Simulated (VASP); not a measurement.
# K2LiAlF6 (Fm-3m) in VASP: single point with r2SCAN

Aim: the single point of K2LiAlF6 with r2SCAN.

Everything below comes from runs of VASP 6.6.1. Logs are shortened: lines on timing, memory, paths and dates and some standing lists are left out, and cuts for length are marked.

## (1) Starting point

Symmetry: Fm-3m, No. 225, cubic system. The conventional cell has a = 7.909 Å, b = 7.909 Å, c = 7.909 Å, α = 90.00°, β = 90.00°, γ = 90.00°. Around K (site symmetry -43m) lie 12 F at 2.80 Å. Li (site symmetry m-3m) has 6 F at 2.13 Å as nearest neighbours. Al (site symmetry m-3m) is surrounded by 6 F at 1.83 Å. Around F (site symmetry 4mm) lie 1 Al at 1.83 Å.

## (2) Single point, r2SCAN

Contents of POSCAR:

```
K2LiAlF6
1.0
    0.0000000000      3.9547280000      3.9547280000
    3.9547280000      0.0000000000      3.9547280000
    3.9547280000      3.9547280000      0.0000000000
K Li Al F
2 1 1 6
Direct
    0.2500000000      0.2500000000      0.2500000000
    0.7500000000      0.7500000000      0.7500000000
    0.5000000000      0.5000000000      0.5000000000
    0.0000000000      0.0000000000      0.0000000000
    0.7689000000      0.2311000000      0.2311000000
    0.2311000000      0.7689000000      0.2311000000
    0.2311000000      0.7689000000      0.7689000000
    0.7689000000      0.2311000000      0.7689000000
    0.2311000000      0.2311000000      0.7689000000
    0.7689000000      0.7689000000      0.2311000000
```

Contents of INCAR.step1:

```
SYSTEM = K2LiAlF6
PREC = Accurate
ENCUT = 520
ISMEAR = -1
SIGMA = 0.1
LREAL = .False.
LASPH = .True.
NELM = 60
NBANDS = 44
GGA = PE
ALGO = Normal
EDIFF = 1E-4
LWAVE = .True.
LCHARG = .False.
```

Contents of INCAR.step2:

```
SYSTEM = K2LiAlF6
PREC = Accurate
ENCUT = 520
EDIFF = 1E-6
ISMEAR = -1
SIGMA = 0.1
LREAL = .False.
LASPH = .True.
NELM = 60
ALGO = Normal
ISIF = 2
LWAVE = .False.
LCHARG = .True.
METAGGA = R2SCAN
LMIXTAU = .True.
LELF = .True.
LVHAR = .True.
NBANDS = 44
ISTART = 1
```

Contents of KPOINTS:

```
regular mesh
0
Gamma
  6 6 6
  0 0 0
```

Potentials or basis: VASP PAW PBE potentials, release 64 (K_sv, Li_sv, Al, F).

The run is started by

```sh
> cat potpaw_PBE.64/K_sv/POTCAR potpaw_PBE.64/Li_sv/POTCAR potpaw_PBE.64/Al/POTCAR potpaw_PBE.64/F/POTCAR > POTCAR
> cp INCAR.step1 INCAR
> mpirun -np 1 vasp_std > vasp.out
> cp INCAR.step2 INCAR
> mpirun -np 1 vasp_std > vasp.out
```

OUTCAR:

```text
SYSTEM = K2LiAlF6
   PREC = Accurate
   ENCUT = 520
   EDIFF = 1E-6
   ISMEAR = -1
   LREAL = .False.
   LASPH = .True.
   NELM = 60
   ISIF = 2
   METAGGA = R2SCAN
   ISTART = 1

 ion  position               nearest neighbor table
   1  0.250  0.250  0.250-   5 2.80   8 2.80  10 2.80   6 2.80   7 2.80  10 2.80   7 2.80   8 2.80
                             9 2.80   5 2.80   6 2.80   9 2.80   4 3.42   4 3.42   4 3.42   4 3.42
   2  0.750  0.750  0.750-   7 2.80   8 2.80  10 2.80   5 2.80   6 2.80  10 2.80   5 2.80   8 2.80
                             9 2.80   6 2.80   7 2.80   9 2.80   4 3.42   4 3.42   4 3.42   4 3.42
   3  0.500  0.500  0.500-   5 2.13   6 2.13   7 2.13   8 2.13   9 2.13  10 2.13
   4  0.000  0.000  0.000-   5 1.83   6 1.83   7 1.83   8 1.83   9 1.83  10 1.83   1 3.42   2 3.42
                             2 3.42   2 3.42   2 3.42   1 3.42   1 3.42   1 3.42
   5  0.769  0.231  0.231-   4 1.83   3 2.13   1 2.80   2 2.80   2 2.80   1 2.80
   6  0.231  0.769  0.231-   4 1.83   3 2.13   1 2.80   2 2.80   2 2.80   1 2.80
   7  0.231  0.769  0.769-   4 1.83   3 2.13   2 2.80   2 2.80   1 2.80   1 2.80
   8  0.769  0.231  0.769-   4 1.83   3 2.13   2 2.80   2 2.80   1 2.80   1 2.80
   9  0.231  0.231  0.769-   4 1.83   3 2.13   1 2.80   2 2.80   2 2.80   1 2.80
  10  0.769  0.769  0.231-   4 1.83   3 2.13   2 2.80   2 2.80   1 2.80   1 2.80

  LATTYP: Found a face centered cubic cell.
 ALAT       =     7.9094560000

  Lattice vectors:

 A1 = (   0.0000000000,   3.9547280000,   3.9547280000)
 A2 = (   3.9547280000,   0.0000000000,   3.9547280000)
 A3 = (   3.9547280000,   3.9547280000,   0.0000000000)

Analysis of symmetry for initial positions (statically):
=====================================================================
 Subroutine PRICEL returns:
 Original cell was already a primitive cell.

 Routine SETGRP: Setting up the symmetry group for a
 face centered cubic supercell.

 Subroutine GETGRP returns: Found 48 space group operations
 (whereof 48 operations were pure point group operations)
 out of a pool of 48 trial point group operations.

The static configuration has the point symmetry O_h .

Analysis of symmetry for dynamics (positions and initial velocities):
=====================================================================
 Subroutine PRICEL returns:
 Original cell was already a primitive cell.

 Routine SETGRP: Setting up the symmetry group for a
 face centered cubic supercell.

 Subroutine GETGRP returns: Found 48 space group operations
 (whereof 48 operations were pure point group operations)
 out of a pool of 48 trial point group operations.

The dynamic configuration has the point symmetry O_h .

 Subroutine INISYM returns: Found 48 space group operations
 (whereof 48 operations are pure point group operations),
 and found     1 'primitive' translations

----------------------------------------------------------------------------------------

                                     Primitive cell

  volume of cell :     123.7029

  direct lattice vectors                    reciprocal lattice vectors
     0.000000000  3.954728000  3.954728000    -0.126430945  0.126430945  0.126430945
     3.954728000  0.000000000  3.954728000     0.126430945 -0.126430945  0.126430945
     3.954728000  3.954728000  0.000000000     0.126430945  0.126430945 -0.126430945

  length of vectors
     5.592829973  5.592829973  5.592829973     0.218984821  0.218984821  0.218984821

  position of ions in fractional coordinates (direct lattice)
     0.250000000  0.250000000  0.250000000
     0.750000000  0.750000000  0.750000000
     0.500000000  0.500000000  0.500000000
     0.000000000  0.000000000  0.000000000
     0.768900000  0.231100000  0.231100000
     0.231100000  0.768900000  0.231100000
     0.231100000  0.768900000  0.768900000
     0.768900000  0.231100000  0.768900000
     0.231100000  0.231100000  0.768900000
     0.768900000  0.768900000  0.231100000

  ion indices of the primitive-cell ions
   primitive index   ion index
                 1           1
                 2           2
                 3           3
                 4           4
                 5           5
                 6           6
                 7           7
                 8           8
                 9           9
                10          10

----------------------------------------------------------------------------------------

 KPOINTS: regular mesh

Automatic generation of k-mesh.
 Grid dimensions read from file:
 generate k-points for:    6    6    6

 Generating k-lattice:

  Cartesian coordinates                     Fractional coordinates (reciprocal lattice)
    -0.021071824  0.021071824  0.021071824     0.166666667  0.000000000  0.000000000
     0.021071824 -0.021071824  0.021071824     0.000000000  0.166666667  0.000000000
     0.021071824  0.021071824 -0.021071824     0.000000000  0.000000000  0.166666667

  Length of vectors
     0.036497470  0.036497470  0.036497470

  Shift w.r.t. Gamma in fractional coordinates (k-lattice)
     0.000000000  0.000000000  0.000000000

 Subroutine IBZKPT returns following result:
 ===========================================

 Found     16 irreducible k-points:

 Following reciprocal coordinates:
            Coordinates               Weight
  0.000000  0.000000  0.000000      1.000000
  0.166667  0.000000  0.000000      8.000000
  0.333333  0.000000  0.000000      8.000000
  0.500000  0.000000  0.000000      4.000000
  0.166667  0.166667  0.000000      6.000000
  0.333333  0.166667  0.000000     24.000000
[... 8 lines left out ...]
 -0.333333  0.333333  0.166667     24.000000
 -0.333333  0.500000  0.166667     12.000000
   k-points           NKPTS =     16   k-points in BZ     NKDIM =     16   number of bands    NBANDS=     44
   number of dos      NEDOS =    301   number of ions     NIONS =     10
   total plane-waves  NPLWV =  74088
   dimension x,y,z NGX =    42 NGY =   42 NGZ =   42
   dimension x,y,z NGXF=    84 NGYF=   84 NGZF=   84
   ions per type =               2   1   1   6
   NGX,Y,Z   is equivalent  to a cutoff of  12.48, 12.48, 12.48 a.u.
   NGXF,Y,Z  is equivalent  to a cutoff of  24.97, 24.97, 24.97 a.u.
 SYSTEM =  K2LiAlF6
   PREC   = accura    normal or accurate (medium, high low for compatibility)
   ISTART =      1    job   : 0-new  1-cont  2-samecut
   ICHARG =      0    charge: 1-file 2-atom 10-const
   ISPIN  =      1    spin polarized calculation?
   LNONCOLLINEAR =      F non collinear calculations
   LSORBIT =      F    spin-orbit coupling
   LASPH  =      T    aspherical Exc in radial PAW
   ENCUT  =  520.0 eV  38.22 Ry    6.18 a.u.  10.40 10.40 10.40*2*pi/ulx,y,z
   NELM   =     60;   NELMIN=  2; NELMDL=  0     # of ELM steps
   EDIFF  = 0.1E-05   stopping-criterion for ELM
   LREAL  =      F    real-space projection
   EDIFFG = 0.1E-04   stopping-criterion for IOM
   NSW    =      0    number of steps for IOM
   IBRION =     -1    ionic relax: 0-MD 1-quasi-New 2-CG
   NFREE  =      0    steps in history (QN), initial steepest desc. (CG)
   ISIF   =      2    stress and relaxation
   ISYM   =      2    0-nonsym 1-usesym 2-fastsym
   POTIM  = 0.5000    time-step for ionic-motion
   TEBEG  =    0.0;   TEEND  =   0.0 temperature during run
   PSTRESS=    0.0 pullay stress
   NELECT =      66.0000    total number of electrons
   NUPDOWN=      -1.0000    fix difference up-down
   EMIN   =  10.00;   EMAX   =-10.00  energy-range for DOS
   EFERMI =   0.00;   METHOD = LEGACY
   ISMEAR =    -1;   SIGMA  =   0.10  broadening in eV -4-tet -1-fermi 0-gaus
   EFERMI_NEDOS =   21; number of points for ismear=-14 and -15
   IALGO  =     38    algorithm
   IMIX   =      4    mixing-type and parameters
     AMIX     =   0.40;   BMIX     =  1.00
     AMIX_MAG =   1.60;   BMIX_MAG =  1.00
  volume/ion in A,a.u.               =      12.37        83.48
  Fermi-wavevector in a.u.,A,eV,Ry     =   1.327790  2.509160 23.987443  1.763027
  Thomas-Fermi vector in A             =   2.457076
   LORBIT       =      0    0 simple, 1 ext, 2 COOP (PROOUT), +10 PAW based schemes
   METAGGA = R2SCAN    functional components
   LHFCALC =     F    Hartree Fock is set to
   AEXX    =    0.0000 exact exchange contribution
   IVDW    =     0    specifies the selected vdW correction
   LEPSILON=     F    determine dielectric tensor
   LRPA    =     F    only Hartree local field effects (RPA)
 non-spin polarized calculation
  energy-cutoff  :      520.00
  volume of cell :      123.70
 maximum number of plane-waves:      3383
 NGX is ok and might be reduce to    42
   NGX = 21   NGY = 21   NGZ = 21

 number of electron      65.9999972 magnetization

 Free energy of the ion-electron system (eV)
  ---------------------------------------------------
  ext. energy  EPLUGINS =         0.00000000
  ---------------------------------------------------
  free energy    TOTEN  =       -74.72406927 eV

  energy without entropy =      -74.72406927  energy(sigma->0) =      -74.72406927

 E-fermi :   0.3766     XC(G=0): -10.1106

 val. band max:       -2.0182362882   @ k =   0.0000   0.0000   0.0000
 cond. band min:       6.6210274794   @ k =   0.0000   0.0000   0.0000
 fundamental gap:      8.6392637675
 Fermi energy:         0.3766154353

 k-point     1 :       0.0000    0.0000    0.0000
  band No.  band energies     occupation
      1     -44.7708      2.00000
      2     -28.4872      2.00000
      3     -28.4148      2.00000
      4     -23.7322      2.00000
      5     -23.0940      2.00000
      6     -23.0940      2.00000
[... 36 lines left out ...]
     43      12.7864      0.00000
     44      13.2095      0.00000
[... 664 lines left out ...]
      4     -23.6816      2.00000
      5     -23.1305      2.00000
      6     -23.1061      2.00000
[... 36 lines left out ...]
     43      11.9857      0.00000
     44      12.1804      0.00000

------------------------ aborting loop because EDIFF is reached ----------------------------------------

  FORCE on cell =-STRESS in cart. coord.  units (eV):
  Direction    XX          YY          ZZ          XY          YZ          ZX
  --------------------------------------------------------------------------------------
  -------------------------------------------------------------------------------------
  Total       -1.7221181     -1.7221181     -1.7221181     -0.0000000     -0.0000000      0.0000000
  in kB      -22.3045596    -22.3045596    -22.3045596     -0.0000000     -0.0000000      0.0000000
  external PRESSURE =     -22.3045596 kB  Pullay stress =       0.0000000 kB

 VOLUME and BASIS-vectors are now :
 -----------------------------------------------------------------------------
  energy-cutoff  :      520.00
  volume of cell :      123.70
      direct lattice vectors                 reciprocal lattice vectors
     0.000000000  3.954728000  3.954728000    -0.126430945  0.126430945  0.126430945
     3.954728000  0.000000000  3.954728000     0.126430945 -0.126430945  0.126430945
     3.954728000  3.954728000  0.000000000     0.126430945  0.126430945 -0.126430945

 POSITION                                       TOTAL-FORCE (eV/Angst)
 -----------------------------------------------------------------------------------
      1.97736      1.97736      1.97736        -0.000000     -0.000000     -0.000000
      5.93209      5.93209      5.93209         0.000000      0.000000      0.000000
      3.95473      3.95473      3.95473        -0.000000      0.000000      0.000000
      0.00000      0.00000      0.00000        -0.000000      0.000000      0.000000
      1.82788      3.95473      3.95473         0.007349      0.000000      0.000000
      3.95473      1.82788      3.95473        -0.000000      0.007349      0.000000
      6.08158      3.95473      3.95473        -0.007349      0.000000      0.000000
      3.95473      6.08158      3.95473        -0.000000     -0.007349      0.000000
      3.95473      3.95473      1.82788        -0.000000      0.000000      0.007349
      3.95473      3.95473      6.08158        -0.000000      0.000000     -0.007349
 -----------------------------------------------------------------------------------
    total drift:                               -0.000000     -0.000000      0.000000

  FREE ENERGIE OF THE ION-ELECTRON SYSTEM (eV)
  ---------------------------------------------------
  free  energy   TOTEN  =       -74.7240692677 eV

  energy  without entropy=      -74.7240692676  energy(sigma->0) =      -74.72406927
```

It took 6.8 min on 1 thread of AMD EPYC 7R13 (Zen 3), shared host; peak memory 0.29 GiB.

Results:

- Free energy: -74.7241 eV
- Largest force: 0.007 eV/Å
- Band gap on the k mesh: 8.64 eV, direct

Forces in eV/Å, atoms in the order of the input:
```
K    0.000  0.000  0.000
K    0.000  0.000  0.000
Li   0.000  0.000  0.000
Al   0.000  0.000  0.000
F    0.007  0.000  0.000
F    0.000  0.007  0.000
F   -0.007  0.000  0.000
F    0.000 -0.007  0.000
F    0.000  0.000  0.007
F    0.000  0.000 -0.007
```

Levels at points of the mesh, in eV from the valence-band top:
```
           k point  band 30  band 31  band 32  band 33  band 34  band 35  band 36  band 37
(0.00, 0.00, 0.00)    -0.43     0.00     0.00     0.00     8.64    11.03    11.03    11.39
(0.50, 0.00, 0.00)    -0.49    -0.25    -0.25    -0.19    10.61    11.10    12.21    12.21
(0.50, 0.50, 0.00)    -0.63    -0.54    -0.54    -0.02    11.18    11.86    12.05    12.18
```

Caveat: the cutoff is under 1.25 times the usual one of these potentials, so pressure, stress and relaxed cells hold a basis-set (Pulay) error; the PAW data sets were made with another functional, which shifts forces and pressure a little.
